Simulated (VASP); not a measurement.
# Ge3Bi4O12 (I-43d) in VASP: further runs, part 2 of 2

VASP 6.6.1. The steps go on from the part before.

## Step 3: Band structure, LDA

File INCAR:

```
ALGO = Fast
EDIFF = 1E-6
ENCUT = 520
ISIF = 2
ISMEAR = 0
KPAR = 8
LASPH = True
LCHARG = False
LREAL = False
LWAVE = False
NELM = 80
PREC = Accurate
SIGMA = 0.03
```

File KPOINTS:

```
k-points
0
Gamma
  4 4 4
```

File POSCAR:

```
Ge3Bi4O12                               
1.0
   -5.2427354887      5.2427354887      5.2427354887
    5.2427354887     -5.2427354887      5.2427354887
    5.2427354887      5.2427354887     -5.2427354887
  Ge              Bi              O             
     6     8    24
Direct
     0.2500000000000000    0.6250000000000000    0.3750000000000000
     0.3750000000000000    0.2500000000000000    0.6250000000000000
     0.7500000000000000    0.8750000000000000    0.1250000000000000
     0.1250000000000000    0.7500000000000000    0.8750000000000000
     0.6250000000000000    0.3750000000000000    0.2500000000000000
     0.8750000000000000    0.1250000000000000    0.7500000000000000
     0.1690909693018147    0.1690909693018147    0.1690909693018147
     0.8309090306981854    0.5000000000000000    1.0000000000000000
     0.5000000000000000    0.0000000000000000    0.3309090306981853
     1.0000000000000000    0.8309090306981854    0.5000000000000000
     0.3309090306981853    0.5000000000000000    1.0000000000000000
     0.6690909693018146    0.6690909693018146    0.6690909693018146
     0.0000000000000000    0.3309090306981853    0.5000000000000000
     0.5000000000000000    0.0000000000000000    0.8309090306981854
     0.4144009968487550    0.3626297432373932    0.1970107608261524
     0.6373702567626068    0.3343810175887664    0.0517712536113690
     0.6656189824112337    0.2173902360226027    0.3029892391738476
     0.7826097639773975    0.5855990031512449    0.4482287463886310
     0.0855990031512450    0.2826097639773973    0.9482287463886310
     0.8626297432373932    0.9144009968487551    0.6970107608261524
     0.8343810175887663    0.1373702567626069    0.5517712536113690
     0.7173902360226025    0.1656189824112336    0.8029892391738476
     0.1970107608261524    0.4144009968487550    0.3626297432373932
     0.0517712536113690    0.6373702567626068    0.3343810175887664
     0.3029892391738476    0.6656189824112337    0.2173902360226027
     0.4482287463886310    0.7826097639773975    0.5855990031512449
     0.9482287463886310    0.0855990031512450    0.2826097639773973
     0.6970107608261524    0.8626297432373932    0.9144009968487551
     0.5517712536113690    0.8343810175887663    0.1373702567626069
     0.8029892391738476    0.7173902360226025    0.1656189824112336
     0.5855990031512449    0.4482287463886310    0.7826097639773975
     0.3626297432373932    0.1970107608261524    0.4144009968487550
     0.3343810175887664    0.0517712536113690    0.6373702567626068
     0.2173902360226027    0.3029892391738476    0.6656189824112337
     0.9144009968487551    0.6970107608261524    0.8626297432373932
     0.1373702567626069    0.5517712536113690    0.8343810175887663
     0.1656189824112336    0.8029892391738476    0.7173902360226025
     0.2826097639773973    0.9482287463886310    0.0855990031512450
```

File KPOINTS_OPT:

```
explicit points
121
Reciprocal
 0.0000000000  0.0000000000  0.0000000000 1
 0.0263157895 -0.0263157895  0.0263157895 1
 0.0526315789 -0.0526315789  0.0526315789 1
 0.0789473684 -0.0789473684  0.0789473684 1
 0.1052631579 -0.1052631579  0.1052631579 1
 0.1315789474 -0.1315789474  0.1315789474 1
 0.1578947368 -0.1578947368  0.1578947368 1
 0.1842105263 -0.1842105263  0.1842105263 1
 0.2105263158 -0.2105263158  0.2105263158 1
 0.2368421053 -0.2368421053  0.2368421053 1
 0.2631578947 -0.2631578947  0.2631578947 1
 0.2894736842 -0.2894736842  0.2894736842 1
 0.3157894737 -0.3157894737  0.3157894737 1
 0.3421052632 -0.3421052632  0.3421052632 1
 0.3684210526 -0.3684210526  0.3684210526 1
 0.3947368421 -0.3947368421  0.3947368421 1
 0.4210526316 -0.4210526316  0.4210526316 1
 0.4473684211 -0.4473684211  0.4473684211 1
 0.4736842105 -0.4736842105  0.4736842105 1
 0.5000000000 -0.5000000000  0.5000000000 1
 0.5000000000 -0.5000000000  0.5000000000 1
 0.4736842105 -0.4736842105  0.5000000000 1
 0.4473684211 -0.4473684211  0.5000000000 1
 0.4210526316 -0.4210526316  0.5000000000 1
 0.3947368421 -0.3947368421  0.5000000000 1
 0.3684210526 -0.3684210526  0.5000000000 1
 0.3421052632 -0.3421052632  0.5000000000 1
 0.3157894737 -0.3157894737  0.5000000000 1
 0.2894736842 -0.2894736842  0.5000000000 1
 0.2631578947 -0.2631578947  0.5000000000 1
 0.2368421053 -0.2368421053  0.5000000000 1
 0.2105263158 -0.2105263158  0.5000000000 1
 0.1842105263 -0.1842105263  0.5000000000 1
 0.1578947368 -0.1578947368  0.5000000000 1
 0.1315789474 -0.1315789474  0.5000000000 1
 0.1052631579 -0.1052631579  0.5000000000 1
 0.0789473684 -0.0789473684  0.5000000000 1
 0.0526315789 -0.0526315789  0.5000000000 1
 0.0263157895 -0.0263157895  0.5000000000 1
 0.0000000000  0.0000000000  0.5000000000 1
 0.0000000000  0.0000000000  0.5000000000 1
 0.0000000000  0.0000000000  0.4736842105 1
 0.0000000000  0.0000000000  0.4473684211 1
 0.0000000000  0.0000000000  0.4210526316 1
 0.0000000000  0.0000000000  0.3947368421 1
 0.0000000000  0.0000000000  0.3684210526 1
 0.0000000000  0.0000000000  0.3421052632 1
 0.0000000000  0.0000000000  0.3157894737 1
 0.0000000000  0.0000000000  0.2894736842 1
 0.0000000000  0.0000000000  0.2631578947 1
 0.0000000000  0.0000000000  0.2368421053 1
 0.0000000000  0.0000000000  0.2105263158 1
 0.0000000000  0.0000000000  0.1842105263 1
 0.0000000000  0.0000000000  0.1578947368 1
 0.0000000000  0.0000000000  0.1315789474 1
 0.0000000000  0.0000000000  0.1052631579 1
 0.0000000000  0.0000000000  0.0789473684 1
 0.0000000000  0.0000000000  0.0526315789 1
 0.0000000000  0.0000000000  0.0263157895 1
 0.0000000000  0.0000000000  0.0000000000 1
 0.0000000000  0.0000000000  0.0000000000 1
 0.0131578947  0.0131578947  0.0131578947 1
 0.0263157895  0.0263157895  0.0263157895 1
 0.0394736842  0.0394736842  0.0394736842 1
 0.0526315789  0.0526315789  0.0526315789 1
 0.0657894737  0.0657894737  0.0657894737 1
 0.0789473684  0.0789473684  0.0789473684 1
 0.0921052632  0.0921052632  0.0921052632 1
 0.1052631579  0.1052631579  0.1052631579 1
 0.1184210526  0.1184210526  0.1184210526 1
 0.1315789474  0.1315789474  0.1315789474 1
 0.1447368421  0.1447368421  0.1447368421 1
 0.1578947368  0.1578947368  0.1578947368 1
 0.1710526316  0.1710526316  0.1710526316 1
 0.1842105263  0.1842105263  0.1842105263 1
 0.1973684211  0.1973684211  0.1973684211 1
 0.2105263158  0.2105263158  0.2105263158 1
 0.2236842105  0.2236842105  0.2236842105 1
 0.2368421053  0.2368421053  0.2368421053 1
 0.2500000000  0.2500000000  0.2500000000 1
 0.2500000000  0.2500000000  0.2500000000 1
 0.2631578947  0.2105263158  0.2631578947 1
 0.2763157895  0.1710526316  0.2763157895 1
 0.2894736842  0.1315789474  0.2894736842 1
 0.3026315789  0.0921052632  0.3026315789 1
 0.3157894737  0.0526315789  0.3157894737 1
 0.3289473684  0.0131578947  0.3289473684 1
 0.3421052632 -0.0263157895  0.3421052632 1
 0.3552631579 -0.0657894737  0.3552631579 1
 0.3684210526 -0.1052631579  0.3684210526 1
 0.3815789474 -0.1447368421  0.3815789474 1
 0.3947368421 -0.1842105263  0.3947368421 1
 0.4078947368 -0.2236842105  0.4078947368 1
 0.4210526316 -0.2631578947  0.4210526316 1
 0.4342105263 -0.3026315789  0.4342105263 1
 0.4473684211 -0.3421052632  0.4473684211 1
 0.4605263158 -0.3815789474  0.4605263158 1
 0.4736842105 -0.4210526316  0.4736842105 1
 0.4868421053 -0.4605263158  0.4868421053 1
 0.5000000000 -0.5000000000  0.5000000000 1
 0.2500000000  0.2500000000  0.2500000000 1
 0.2368421053  0.2368421053  0.2631578947 1
 0.2236842105  0.2236842105  0.2763157895 1
 0.2105263158  0.2105263158  0.2894736842 1
 0.1973684211  0.1973684211  0.3026315789 1
 0.1842105263  0.1842105263  0.3157894737 1
 0.1710526316  0.1710526316  0.3289473684 1
 0.1578947368  0.1578947368  0.3421052632 1
 0.1447368421  0.1447368421  0.3552631579 1
 0.1315789474  0.1315789474  0.3684210526 1
 0.1184210526  0.1184210526  0.3815789474 1
 0.1052631579  0.1052631579  0.3947368421 1
 0.0921052632  0.0921052632  0.4078947368 1
 0.0789473684  0.0789473684  0.4210526316 1
 0.0657894737  0.0657894737  0.4342105263 1
 0.0526315789  0.0526315789  0.4473684211 1
 0.0394736842  0.0394736842  0.4605263158 1
 0.0263157895  0.0263157895  0.4736842105 1
 0.0131578947  0.0131578947  0.4868421053 1
 0.0000000000  0.0000000000  0.5000000000 1
 0.0000000000  0.0000000000  0.0000000000 1
```

Potentials or basis: VASP PAW LDA potentials, release 64 (Ge_d, Bi_d, O).

On the command line:

```sh
$ cat potpaw_LDA.64/Ge_d/POTCAR potpaw_LDA.64/Bi_d/POTCAR potpaw_LDA.64/O/POTCAR > POTCAR
$ mpirun -np 8 vasp_std > vasp.out
```

OUTCAR:

```text
EDIFF = 1E-6
   ENCUT = 520
   ISIF = 2
   ISMEAR = 0
   LASPH = True
   LREAL = False
   NELM = 80
   PREC = Accurate

 ion  position               nearest neighbor table
   1  0.250  0.625  0.375-  24 1.76  25 1.76  26 1.76  23 1.76
   2  0.375  0.250  0.625-  33 1.76  31 1.76  34 1.76  32 1.76
   3  0.750  0.875  0.125-  29 1.76  27 1.76  30 1.76  28 1.76
   4  0.125  0.750  0.875-  36 1.76  37 1.76  38 1.76  35 1.76
   5  0.625  0.375  0.250-  16 1.76  17 1.76  18 1.76  15 1.76
   6  0.875  0.125  0.750-  21 1.76  19 1.76  22 1.76  20 1.76
   7  0.169  0.169  0.169-  23 2.20  32 2.20  15 2.20  19 2.56  38 2.56  27 2.56   9 3.90  11 3.90
[... 1809 lines left out ...]
  Total      -11.2860976    -11.2860976    -11.2860976     -0.0000000      0.0000000     -0.0000000
  in kB      -31.3704357    -31.3704357    -31.3704357     -0.0000000      0.0000000     -0.0000000
  external PRESSURE =     -31.3704357 kB  Pullay stress =       0.0000000 kB

 VOLUME and BASIS-vectors are now :
 -----------------------------------------------------------------------------
  energy-cutoff  :      520.00
  volume of cell :      576.41
      direct lattice vectors                 reciprocal lattice vectors
    -5.242735489  5.242735489  5.242735489     0.000000000  0.095370060  0.095370060
     5.242735489 -5.242735489  5.242735489     0.095370060  0.000000000  0.095370060
     5.242735489  5.242735489 -5.242735489     0.095370060  0.095370060  0.000000000

 POSITION                                       TOTAL-FORCE (eV/Angst)
 -----------------------------------------------------------------------------------
      3.93205      0.00000      2.62137         0.000000     -0.000000      0.000000
      2.62137      3.93205      0.00000         0.000000     -0.000000      0.000000
      1.31068      0.00000      7.86410        -0.000000     -0.000000      0.000000
      7.86410      1.31068      0.00000        -0.000000     -0.000000      0.000000
      0.00000      2.62137      3.93205         0.000000     -0.000000      0.000000
      0.00000      7.86410      1.31068        -0.000000     -0.000000      0.000000
[... 30 lines left out ...]
      7.10265      0.41952      1.31707         0.051424     -0.030849     -0.042414
      3.93844     -3.04089      6.00419        -0.042414      0.030849     -0.051424
 -----------------------------------------------------------------------------------
    total drift:                               -0.000023     -0.000023     -0.000025

  FREE ENERGIE OF THE ION-ELECTRON SYSTEM (eV)
  ---------------------------------------------------
  free  energy   TOTEN  =      -261.9752032766 eV

  energy  without entropy=     -261.9752032766  energy(sigma->0) =     -261.97520328
```

OSZICAR:

```text
N       E                     dE             d eps       ncg     rms          rms(c)
DAV:   1     0.705284748506E+04    0.70528E+04   -0.14239E+05  4304   0.311E+03
DAV:   2     0.170920605018E+04   -0.53436E+04   -0.49084E+04  3352   0.103E+03
DAV:   3    -0.262600879726E+02   -0.17355E+04   -0.16232E+04  3536   0.354E+02
DAV:   4    -0.290414053083E+03   -0.26415E+03   -0.25777E+03  3896   0.146E+02
DAV:   5    -0.305154975732E+03   -0.14741E+02   -0.14573E+02  4064   0.363E+01    0.383E+01
RMM:   6    -0.261079897095E+03    0.44075E+02   -0.15495E+02  4655   0.245E+01    0.111E+01
RMM:   7    -0.261606533026E+03   -0.52664E+00   -0.23637E+01  5417   0.130E+01    0.766E+00
RMM:   8    -0.261380698433E+03    0.22583E+00   -0.68003E+00  5130   0.660E+00    0.121E+00
RMM:   9    -0.261702861269E+03   -0.32216E+00   -0.40448E+00  5410   0.406E+00    0.624E-01
RMM:  10    -0.261827578313E+03   -0.12472E+00   -0.15271E+00  5892   0.271E+00    0.604E-01
[... 192 further cycles ...]
DAV:   1     0.378341064545E+05    0.25417E+04      536
DAV:   2     0.325838907663E+05   -0.52502E+04      416
DAV:   3     0.309429915796E+05   -0.16409E+04      432
DAV:   4     0.306876832324E+05   -0.25531E+03      496
DAV:   5     0.306726257195E+05   -0.15058E+02      496
DAV:   6     0.306719929271E+05   -0.63279E+00      624
DAV:   7     0.306719829395E+05   -0.99876E-02      584
DAV:   8     0.306719825150E+05   -0.42454E-03      648
DAV:   9     0.306719825066E+05   -0.83416E-05      576
DAV:  10     0.306719825062E+05   -0.43829E-06      416
```

Wall time 46 min (8 MPI ranks of Intel Xeon 6975P-C (Granite Rapids), shared host); peak memory 1.4 GiB.

Results:

```yaml
Free_energy: -261.9752 eV
Pressure: -3.1 GPa
Largest_force: 0.207 eV/Å
Band_gap_on_the_k_mesh: 3.53 eV, indirect (least direct gap 3.59 eV)
Band_gap_along_the_path: 3.50 eV, indirect (least direct gap 3.54 eV)
```

Forces in eV/Å, atoms in the order of the input:
```
Ge   0.000  0.000  0.000
Ge   0.000  0.000  0.000
Ge   0.000  0.000  0.000
Ge   0.000  0.000  0.000
Ge   0.000  0.000  0.000
Ge   0.000  0.000  0.000
Bi   0.120  0.120  0.120
Bi   0.120 -0.120 -0.120
Bi  -0.120 -0.120  0.120
Bi  -0.120  0.120 -0.120
Bi   0.120 -0.120 -0.120
Bi   0.120  0.120  0.120
Bi  -0.120  0.120 -0.120
Bi  -0.120 -0.120  0.120
O   -0.051  0.042 -0.031
O    0.042  0.051  0.031
O    0.051 -0.042 -0.031
O   -0.042 -0.051  0.031
O   -0.051 -0.042  0.031
O    0.042 -0.051 -0.031
O    0.051  0.042  0.031
O   -0.042  0.051 -0.031
O   -0.031 -0.051  0.042
O    0.031  0.042  0.051
O   -0.031  0.051 -0.042
O    0.031 -0.042 -0.051
O    0.031 -0.051 -0.042
O   -0.031  0.042 -0.051
O    0.031  0.051  0.042
O   -0.031 -0.042  0.051
O   -0.051  0.031 -0.042
O    0.042 -0.031 -0.051
O    0.051  0.031  0.042
O   -0.042 -0.031  0.051
O   -0.051 -0.031  0.042
O    0.042  0.031  0.051
O    0.051 -0.031 -0.042
O   -0.042  0.031 -0.051
```

Levels at the corners of the path, in eV from the valence-band top:
| point | band 170 | band 171 | band 172 | band 173 | band 174 | band 175 | band 176 | band 177 | band 178 | band 179 |
| --- | --- | --- | --- | --- | --- | --- | --- | --- | --- | --- |
| Γ | -0.34 | -0.34 | -0.08 | -0.08 | -0.08 | 3.85 | 3.85 | 3.85 | 4.04 | 4.04 |
| H | -0.47 | -0.47 | -0.47 | 0.00 | 0.00 | 3.73 | 3.73 | 3.73 | 3.73 | 3.73 |
| H | -0.47 | -0.47 | -0.47 | 0.00 | 0.00 | 3.73 | 3.73 | 3.73 | 3.73 | 3.73 |
| N | -0.47 | -0.27 | -0.27 | -0.11 | -0.11 | 3.67 | 3.67 | 3.89 | 3.89 | 4.35 |
| N | -0.47 | -0.27 | -0.27 | -0.11 | -0.11 | 3.67 | 3.67 | 3.89 | 3.89 | 4.35 |
| Γ | -0.34 | -0.34 | -0.08 | -0.08 | -0.08 | 3.85 | 3.85 | 3.85 | 4.04 | 4.04 |
| Γ | -0.34 | -0.34 | -0.08 | -0.08 | -0.08 | 3.85 | 3.85 | 3.85 | 4.04 | 4.04 |
| P | -0.56 | -0.23 | -0.23 | -0.23 | -0.23 | 3.88 | 3.88 | 3.88 | 3.88 | 4.47 |
| P | -0.56 | -0.23 | -0.23 | -0.23 | -0.23 | 3.88 | 3.88 | 3.88 | 3.88 | 4.47 |
| H | -0.47 | -0.47 | -0.47 | 0.00 | 0.00 | 3.73 | 3.73 | 3.73 | 3.73 | 3.73 |
| P | -0.56 | -0.23 | -0.23 | -0.23 | -0.23 | 3.88 | 3.88 | 3.88 | 3.88 | 4.47 |
| N | -0.47 | -0.27 | -0.27 | -0.11 | -0.11 | 3.67 | 3.67 | 3.89 | 3.89 | 4.35 |

Caveat: spin-orbit coupling is left out, which as a rule narrows the gap of such compounds by several tenths of an eV.
